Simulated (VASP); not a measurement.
# Band-edge properties of CdCl2 (P-4m2), part 7 of 10

Aim: the gap of CdCl2, the masses at its band edges and their response to strain. The start is a computed cell from the Materials Project.

VASP 6.6.1, plane waves and PAW; the level of theory is named at each step.

So far, least gap on mesh and path (eV): step 3 (bands on a dense mesh, PBEsol) 2.99; step 5 (bands with spin-orbit coupling, PBEsol, spin-orbit coupling) 2.96; step 8 (bands on the mesh of the strain series, PBEsol) 2.99; step 10 (bands of the strained cell, strain hydrostatic -0.5 %, PBEsol) 2.97.

### 12. Bands of the strained cell, strain hydrostatic 0.5 %

Level of this step: PBEsol; plane waves and PAW (Cd, Cl) (VASP).

INCAR reads:

```
SYSTEM = CdCl2
PREC = Accurate
ENCUT = 400
EDIFF = 1E-06
NELM = 100
ISMEAR = 0
SIGMA = 0.02
LREAL = .FALSE.
ALGO = Normal
GGA = PS
NBANDS = 26
LORBIT = 11
LWAVE = .FALSE.
LCHARG = .FALSE.
KPAR = 4
ISIF = 2
```

POSCAR reads:

```
CdCl2
1.0
    4.0974613800      0.0000000000      0.0000000000
    0.0000000000      4.0974613800      0.0000000000
    0.0000000000      0.0000000000      5.3732887800
Cd Cl
1 2
Direct
    0.5000000000      0.5000000000      0.5000000000
    0.0000000000      0.5000000000      0.2386776092
    0.5000000000      0.0000000000      0.7613223908
```

KPOINTS reads:

```
Automatic mesh
0
Gamma
8 8 6
0 0 0
```

KPOINTS_OPT reads:

```
Line mode
16
Line-mode
Reciprocal
  0.00000000   0.00000000   0.00000000 GAMMA
  0.00000000   0.50000000   0.00000000 X

  0.00000000   0.50000000   0.00000000 X
  0.50000000   0.50000000   0.00000000 M

  0.50000000   0.50000000   0.00000000 M
  0.00000000   0.00000000   0.00000000 GAMMA

  0.00000000   0.00000000   0.00000000 GAMMA
  0.00000000   0.00000000   0.50000000 Z

  0.00000000   0.00000000   0.50000000 Z
  0.00000000   0.50000000   0.50000000 R

  0.00000000   0.50000000   0.50000000 R
  0.50000000   0.50000000   0.50000000 A

  0.50000000   0.50000000   0.50000000 A
  0.00000000   0.00000000   0.50000000 Z

  0.00000000   0.50000000   0.00000000 X
  0.00000000   0.50000000   0.50000000 R

  0.50000000   0.50000000   0.00000000 M
  0.50000000   0.50000000   0.50000000 A
```

PAW data sets: Cd and Cl (PBE family, release 64).

On the command line:

```console
$ mpirun -np 4 vasp_std
```

The program printed:

```text
[... set-up lines as in an earlier step ...]
 entering main loop
       N       E                     dE             d eps       ncg     rms          rms(c)
DAV:   1     0.154947285503E+03    0.15495E+03   -0.10339E+04  3136   0.717E+02
DAV:   2     0.585322318122E+00   -0.15436E+03   -0.14787E+03  3806   0.209E+02
DAV:   3    -0.875711867305E+01   -0.93424E+01   -0.93036E+01  3870   0.524E+01
DAV:   4    -0.884412584467E+01   -0.87007E-01   -0.86987E-01  3900   0.523E+00
[...]
DAV:  12    -0.815832596272E+01   -0.39913E-04   -0.37030E-05  3376   0.313E-02    0.618E-03
DAV:  13    -0.815832952627E+01   -0.35636E-05   -0.43084E-06  3810   0.144E-02    0.692E-03
DAV:  14    -0.815833046889E+01   -0.94262E-06   -0.10259E-06  2906   0.563E-03
   1 F= -.81583305E+01 E0= -.81583305E+01  d E =-.325088E-12
 Start KPOINTS_OPT (optional k-point list driver)
k-point batch [1-60\144]
       N       E                     dE             ncg
DAV:   1    -0.620685659633E+03   -0.24617E+05     3152
DAV:   2    -0.973404184013E+04   -0.91134E+04     3702
DAV:   3    -0.102848046882E+05   -0.55076E+03     3996
DAV:   4    -0.102899109097E+05   -0.51062E+01     3678
DAV:   5    -0.102899897635E+05   -0.78854E-01     4016
DAV:   6    -0.102899913667E+05   -0.16032E-02     3684
DAV:   7    -0.102899914031E+05   -0.36359E-04     4008
DAV:   8    -0.102899914038E+05   -0.73878E-06     2716
[...]
k-point batch [121-144\144]
       N       E                     dE             ncg
DAV:   1     0.227293574575E+05   -0.18283E+05     1248
DAV:   2     0.191563538128E+05   -0.35730E+04     1516
DAV:   3     0.189469552266E+05   -0.20940E+03     1596
DAV:   4     0.189449755059E+05   -0.19797E+01     1566
DAV:   5     0.189449443185E+05   -0.31187E-01     1658
DAV:   6     0.189449436738E+05   -0.64464E-03     1568
DAV:   7     0.189449436589E+05   -0.14907E-04     1642
DAV:   8     0.189449436586E+05   -0.30162E-06     1262
```

Wall time 30 s (4 MPI ranks of Intel Xeon Platinum 8488C (Sapphire Rapids), shared host); peak memory 1 GiB; 1.7 min of CPU time.

From OUTCAR (step 12):

```text
  Total       -0.4795084     -0.4795084     -0.1554411      0.0000000      0.0000000      0.0000000
  in kB       -8.5160244     -8.5160244     -2.7606189      0.0000000      0.0000000      0.0000000
  external PRESSURE =      -6.5975559 kB  Pullay stress =       0.0000000 kB

 POSITION                                       TOTAL-FORCE (eV/Angst)
 -----------------------------------------------------------------------------------
      2.04873      2.04873      2.68664         0.000000     -0.000000      0.000000
      0.00000      2.04873      1.28248         0.000000      0.000000      0.000511
      2.04873      0.00000      4.09081         0.000000      0.000000     -0.000511
 -----------------------------------------------------------------------------------
    total drift:                                0.000000      0.000000      0.000000

  FREE ENERGIE OF THE ION-ELECTRON SYSTEM (eV)
  ---------------------------------------------------
  free  energy   TOTEN  =        -8.1583304689 eV

  energy  without entropy=       -8.1583304689  energy(sigma->0) =       -8.15833047

[... 2 parts as in an earlier step ...]

[... 1 further part left out ...]
[key lines of the parts left out:]
E-fermi :  -1.5331
```

The run ends at a pressure of -0.66 GPa, with forces up to 5.1e-4 eV/Å.

### 13. Strained cell, atoms relaxed, strain along x -0.5 %

Changes to INCAR since step 12:

```diff
@@ -10,3 +10,3 @@
 GGA = PS
-NBANDS = 26
+NBANDS = 19
 LORBIT = 11
@@ -15,2 +15,5 @@
 KPAR = 4
+IBRION = 2
+NSW = 30
 ISIF = 2
+EDIFFG = -0.003
```

POSCAR reads:

```
CdCl2
1.0
    4.0566906200      0.0000000000      0.0000000000
    0.0000000000      4.0770760000      0.0000000000
    0.0000000000      0.0000000000      5.3465560000
Cd Cl
1 2
Direct
    0.5000000000      0.5000000000      0.5000000000
    0.0000000000      0.5000000000      0.2354569280
    0.5000000000      0.0000000000      0.7645430720
```

KPOINTS is that of step 12.

On the command line:

```console
$ mpirun -np 4 vasp_std
```

The program printed:

```text
[... set-up lines as in an earlier step ...]
 entering main loop
       N       E                     dE             d eps       ncg     rms          rms(c)
DAV:   1     0.158630223513E+03    0.15863E+03   -0.10883E+04  3800   0.983E+02
DAV:   2     0.102466003387E+01   -0.15761E+03   -0.15354E+03  4695   0.263E+02
DAV:   3    -0.873167329045E+01   -0.97563E+01   -0.97289E+01  4408   0.673E+01
DAV:   4    -0.883826242691E+01   -0.10659E+00   -0.10656E+00  4715   0.752E+00
[...]
DAV:  12    -0.816159029743E+01   -0.59205E-04   -0.64840E-05  4093   0.633E-02    0.563E-03
DAV:  13    -0.816159220698E+01   -0.19095E-05   -0.37944E-06  5030   0.202E-02    0.667E-03
DAV:  14    -0.816159313938E+01   -0.93240E-06   -0.11463E-06  3386   0.691E-03
   1 F= -.81615931E+01 E0= -.81615931E+01  d E =-.816159E+01
[...]
2 F= -.81617940E+01 E0= -.81617940E+01  d E =-.200869E-03
[...]
3 F= -.81618779E+01 E0= -.81618779E+01  d E =-.284724E-03
[...]
4 F= -.81618986E+01 E0= -.81618986E+01  d E =-.206993E-04
[...]
5 F= -.81619094E+01 E0= -.81619094E+01  d E =-.315411E-04
[...]
reached required accuracy - stopping structural energy minimisation
```

It took 36 s on 4 MPI ranks; peak memory 0.97 GiB.

OUTCAR, selected parts (step 13):

```text
  Total       -0.2844169     -0.3725807     -0.1025233      0.0000000      0.0000000      0.0000000
  in kB       -5.1531312     -6.7505022     -1.8575414      0.0000000      0.0000000      0.0000000
  external PRESSURE =      -4.5870583 kB  Pullay stress =       0.0000000 kB

 POSITION                                       TOTAL-FORCE (eV/Angst)
 -----------------------------------------------------------------------------------
      2.02835      2.03854      2.67746         0.000000      0.000000     -0.000355
      0.00000      2.03854      1.25144         0.000000      0.000000      0.000147
      2.02835      0.00000      4.09094         0.000000      0.000000      0.000208
 -----------------------------------------------------------------------------------
    total drift:                                0.000000      0.000000     -0.000350

  FREE ENERGIE OF THE ION-ELECTRON SYSTEM (eV)
  ---------------------------------------------------
  free  energy   TOTEN  =        -8.1619094040 eV

  energy  without entropy=       -8.1619094040  energy(sigma->0) =       -8.16190940

[... 1 part as in an earlier step ...]

[... 3 further parts left out ...]
[key lines of the parts left out:]
E-fermi :  -1.3129
```

The run keeps the 4 symmetry operations of its start, so it cannot find a distortion of lower symmetry.

The steps of the relaxation:

```tsv
step	energy less that of the first step (eV)	largest force (eV/Å)
1	0.0000	0.0553
2	-0.0002	0.0331
3	-0.0003	0.0169
4	-0.0003	0.0098
5	-0.0003	0.0004
```

The relaxed structure:

```xyz
3
Lattice="4.0567 0.0000 0.0000 0.0000 4.0771 0.0000 0.0000 0.0000 5.3466" Properties=species:S:1:pos:R:3 pbc="T T T"
Cd    2.0283    2.0385    2.6775
Cl    0.0000    2.0385    1.2514
Cl    2.0283    0.0000    4.0909
```

From the first step to the last the energy fell by 0.000 eV, and the largest move was 0.007 Å (Cl2).

### 14. Bands of the strained cell, strain along x -0.5 %

Changes to INCAR since step 13:

```diff
@@ -10,3 +10,3 @@
 GGA = PS
-NBANDS = 19
+NBANDS = 26
 LORBIT = 11
@@ -15,5 +15,2 @@
 KPAR = 4
-IBRION = 2
-NSW = 30
 ISIF = 2
-EDIFFG = -0.003
```

POSCAR reads:

```
CdCl2
1.0
    4.0566906200      0.0000000000      0.0000000000
    0.0000000000      4.0770760000      0.0000000000
    0.0000000000      0.0000000000      5.3465560000
Cd Cl
1 2
Direct
    0.5000000000      0.5000000000      0.5007821597
    0.0000000000      0.5000000000      0.2340644003
    0.5000000000      0.0000000000      0.7651534400
```

KPOINTS is that of step 13.

KPOINTS_OPT reads:

```
Line mode
16
Line-mode
Reciprocal
  0.00000000   0.00000000   0.00000000 GAMMA
  0.50000000   0.00000000   0.00000000 X

  0.50000000   0.00000000   0.00000000 X
  0.50000000   0.50000000   0.00000000 S

  0.50000000   0.50000000   0.00000000 S
  0.00000000   0.50000000   0.00000000 Y

  0.00000000   0.50000000   0.00000000 Y
  0.00000000   0.00000000   0.00000000 GAMMA

  0.00000000   0.00000000   0.00000000 GAMMA
  0.00000000   0.00000000   0.50000000 Z

  0.00000000   0.00000000   0.50000000 Z
  0.50000000   0.00000000   0.50000000 U

  0.50000000   0.00000000   0.50000000 U
  0.50000000   0.50000000   0.50000000 R

  0.50000000   0.50000000   0.50000000 R
  0.00000000   0.50000000   0.50000000 T

  0.00000000   0.50000000   0.50000000 T
  0.00000000   0.00000000   0.50000000 Z

  0.00000000   0.50000000   0.00000000 Y
  0.00000000   0.50000000   0.50000000 T

  0.50000000   0.00000000   0.50000000 U
  0.50000000   0.00000000   0.00000000 X

  0.50000000   0.50000000   0.00000000 S
  0.50000000   0.50000000   0.50000000 R
```

On the command line:

```console
$ mpirun -np 4 vasp_std
```

The program printed:

```text
[... set-up lines as in an earlier step ...]
 entering main loop
       N       E                     dE             d eps       ncg     rms          rms(c)
DAV:   1     0.154181668789E+03    0.15418E+03   -0.10418E+04  5224   0.720E+02
DAV:   2     0.527073455431E+00   -0.15365E+03   -0.14707E+03  6310   0.208E+02
DAV:   3    -0.875502013360E+01   -0.92821E+01   -0.92415E+01  6382   0.524E+01
DAV:   4    -0.884114271072E+01   -0.86123E-01   -0.86099E-01  6454   0.521E+00
[...]
DAV:  12    -0.816190469206E+01   -0.35060E-04   -0.34102E-05  5640   0.301E-02    0.656E-03
DAV:  13    -0.816190817613E+01   -0.34841E-05   -0.44069E-06  6374   0.149E-02    0.696E-03
DAV:  14    -0.816190900019E+01   -0.82406E-06   -0.87146E-07  4880   0.507E-03
   1 F= -.81619090E+01 E0= -.81619090E+01  d E =-.320519E-31
 Start KPOINTS_OPT (optional k-point list driver)
k-point batch [1-100\192]
       N       E                     dE             ncg
DAV:   1    -0.568888791289E+03   -0.44422E+05     5272
DAV:   2    -0.159282711155E+05   -0.15359E+05     6298
DAV:   3    -0.168413624830E+05   -0.91309E+03     6398
DAV:   4    -0.168498206758E+05   -0.84582E+01     6348
DAV:   5    -0.168499491490E+05   -0.12847E+00     6454
DAV:   6    -0.168499517222E+05   -0.25732E-02     6388
DAV:   7    -0.168499517795E+05   -0.57299E-04     6494
DAV:   8    -0.168499517807E+05   -0.11396E-05     4724
DAV:   9    -0.168499517808E+05   -0.16778E-06     4162
k-point batch [101-192\192]
       N       E                     dE             ncg
DAV:   1     0.416292485125E+04   -0.61922E+05     4848
DAV:   2    -0.970844542365E+04   -0.13871E+05     5774
DAV:   3    -0.105037729112E+05   -0.79533E+03     5862
DAV:   4    -0.105111177730E+05   -0.73449E+01     6166
DAV:   5    -0.105112318094E+05   -0.11404E+00     6018
DAV:   6    -0.105112341112E+05   -0.23018E-02     6206
DAV:   7    -0.105112341625E+05   -0.51247E-04     5998
DAV:   8    -0.105112341635E+05   -0.10379E-05     4976
DAV:   9    -0.105112341636E+05   -0.14243E-06     4332
```

It took 40 s on 4 MPI ranks; peak memory 1.3 GiB.

OUTCAR, selected parts (step 14):

```text
  Total       -0.2853928     -0.3722502     -0.0991434      0.0000000      0.0000000      0.0000000
  in kB       -5.1708121     -6.7445140     -1.7963037      0.0000000      0.0000000      0.0000000
  external PRESSURE =      -4.5705433 kB  Pullay stress =       0.0000000 kB

 POSITION                                       TOTAL-FORCE (eV/Angst)
 -----------------------------------------------------------------------------------
      2.02835      2.03854      2.67746         0.000000      0.000000     -0.000214
      0.00000      2.03854      1.25144         0.000000      0.000000     -0.000056
      2.02835      0.00000      4.09094         0.000000      0.000000      0.000270
 -----------------------------------------------------------------------------------
    total drift:                                0.000000      0.000000     -0.000044

  FREE ENERGIE OF THE ION-ELECTRON SYSTEM (eV)
  ---------------------------------------------------
  free  energy   TOTEN  =        -8.1619090002 eV

  energy  without entropy=       -8.1619090002  energy(sigma->0) =       -8.16190900

[... 1 part as in an earlier step ...]

[... 2 further parts left out ...]
[key lines of the parts left out:]
E-fermi :  -1.3118
```

The run ends at a pressure of -0.46 GPa, with forces up to 2.7e-4 eV/Å.

### 15. Strained cell, atoms relaxed, strain along x 0.5 %

Changes to INCAR since step 14:

```diff
@@ -10,3 +10,3 @@
 GGA = PS
-NBANDS = 26
+NBANDS = 19
 LORBIT = 11
@@ -15,2 +15,5 @@
 KPAR = 4
+IBRION = 2
+NSW = 30
 ISIF = 2
+EDIFFG = -0.003
```

POSCAR reads:

```
CdCl2
1.0
    4.0974613800      0.0000000000      0.0000000000
    0.0000000000      4.0770760000      0.0000000000
    0.0000000000      0.0000000000      5.3465560000
Cd Cl
1 2
Direct
    0.5000000000      0.5000000000      0.5000000000
    0.0000000000      0.5000000000      0.2354569280
    0.5000000000      0.0000000000      0.7645430720
```

KPOINTS is that of step 14.

On the command line:

```console
$ mpirun -np 4 vasp_std
```

The program printed:

```text
[... set-up lines as in an earlier step ...]
 entering main loop
       N       E                     dE             d eps       ncg     rms          rms(c)
DAV:   1     0.157202895581E+03    0.15720E+03   -0.10852E+04  3800   0.984E+02
DAV:   2     0.918177561249E+00   -0.15628E+03   -0.15203E+03  4642   0.261E+02
DAV:   3    -0.874230701288E+01   -0.96605E+01   -0.96332E+01  4477   0.671E+01
DAV:   4    -0.884472899315E+01   -0.10242E+00   -0.10240E+00  4665   0.733E+00
[...]
DAV:  12    -0.815940777178E+01   -0.61341E-04   -0.66579E-05  4088   0.632E-02    0.561E-03
DAV:  13    -0.815940949592E+01   -0.17241E-05   -0.31916E-06  4869   0.180E-02    0.630E-03
DAV:  14    -0.815941047948E+01   -0.98356E-06   -0.12113E-06  3387   0.693E-03
   1 F= -.81594105E+01 E0= -.81594105E+01  d E =-.815941E+01
[...]
2 F= -.81595946E+01 E0= -.81595946E+01  d E =-.184112E-03
[...]
3 F= -.81596811E+01 E0= -.81596811E+01  d E =-.270637E-03
[...]
4 F= -.81597018E+01 E0= -.81597018E+01  d E =-.207258E-04
[...]
5 F= -.81597129E+01 E0= -.81597129E+01  d E =-.318051E-04
[...]
reached required accuracy - stopping structural energy minimisation
```

Elapsed: 33 s, on 4 MPI ranks; peak memory 0.96 GiB; 2 min of CPU time.

OUTCAR, selected parts (step 15):

```text
  Total       -0.4639045     -0.3759766     -0.1255973      0.0000000      0.0000000      0.0000000
  in kB       -8.3214949     -6.7442497     -2.2529580      0.0000000      0.0000000      0.0000000
  external PRESSURE =      -5.7729009 kB  Pullay stress =       0.0000000 kB

 POSITION                                       TOTAL-FORCE (eV/Angst)
 -----------------------------------------------------------------------------------
      2.04873      2.03854      2.66906         0.000000      0.000000      0.000756
      0.00000      2.03854      1.26634         0.000000      0.000000     -0.000483
      2.04873      0.00000      4.08443         0.000000      0.000000     -0.000273
 -----------------------------------------------------------------------------------
    total drift:                                0.000000      0.000000      0.000560

  FREE ENERGIE OF THE ION-ELECTRON SYSTEM (eV)
  ---------------------------------------------------
  free  energy   TOTEN  =        -8.1597129213 eV

  energy  without entropy=       -8.1597129213  energy(sigma->0) =       -8.15971292

[... 2 parts as in an earlier step ...]

[... 2 further parts left out ...]
[key lines of the parts left out:]
E-fermi :  -1.3909
```

Relaxation path:

```tsv
step	energy less that of the first step (eV)	largest force (eV/Å)
1	0.0000	0.0524
2	-0.0002	0.0326
3	-0.0003	0.0166
4	-0.0003	0.0096
5	-0.0003	0.0008
```

Final coordinates:

```
Cd Cl
1.0
     4.09746    0.00000    0.00000
     0.00000    4.07708    0.00000
     0.00000    0.00000    5.34656
Cd Cl
1 2
Direct
  0.50000 0.50000 0.49921
  0.00000 0.50000 0.23685
  0.50000 0.00000 0.76394
```

First to last step the energy falls by 0.000 eV; the largest move, 0.007 Å, is that of Cl2.

[end of part 7 of 10]

[Lines on the potential files, build, host, timing and source positions are cut from VASP's logs without a mark.]

[Logs are printed without paths, hosts, clocks, repeated set-up lines and the standing remarks that a program may print on its own settings, such as how far it seeks lower states.]

[Hosts, paths, dates, database ids (printed as entryN), source tags and the programs' standing remarks are cut or masked in the printed files.]

[In band tables of VASP the shares of atoms and orbitals are scaled to a sum of 1 inside the atoms' spheres.]

[Gaps and slopes under strain along one axis are those of the sampled path and mesh points; where strain splits equal valleys, another of them can be the edge.]
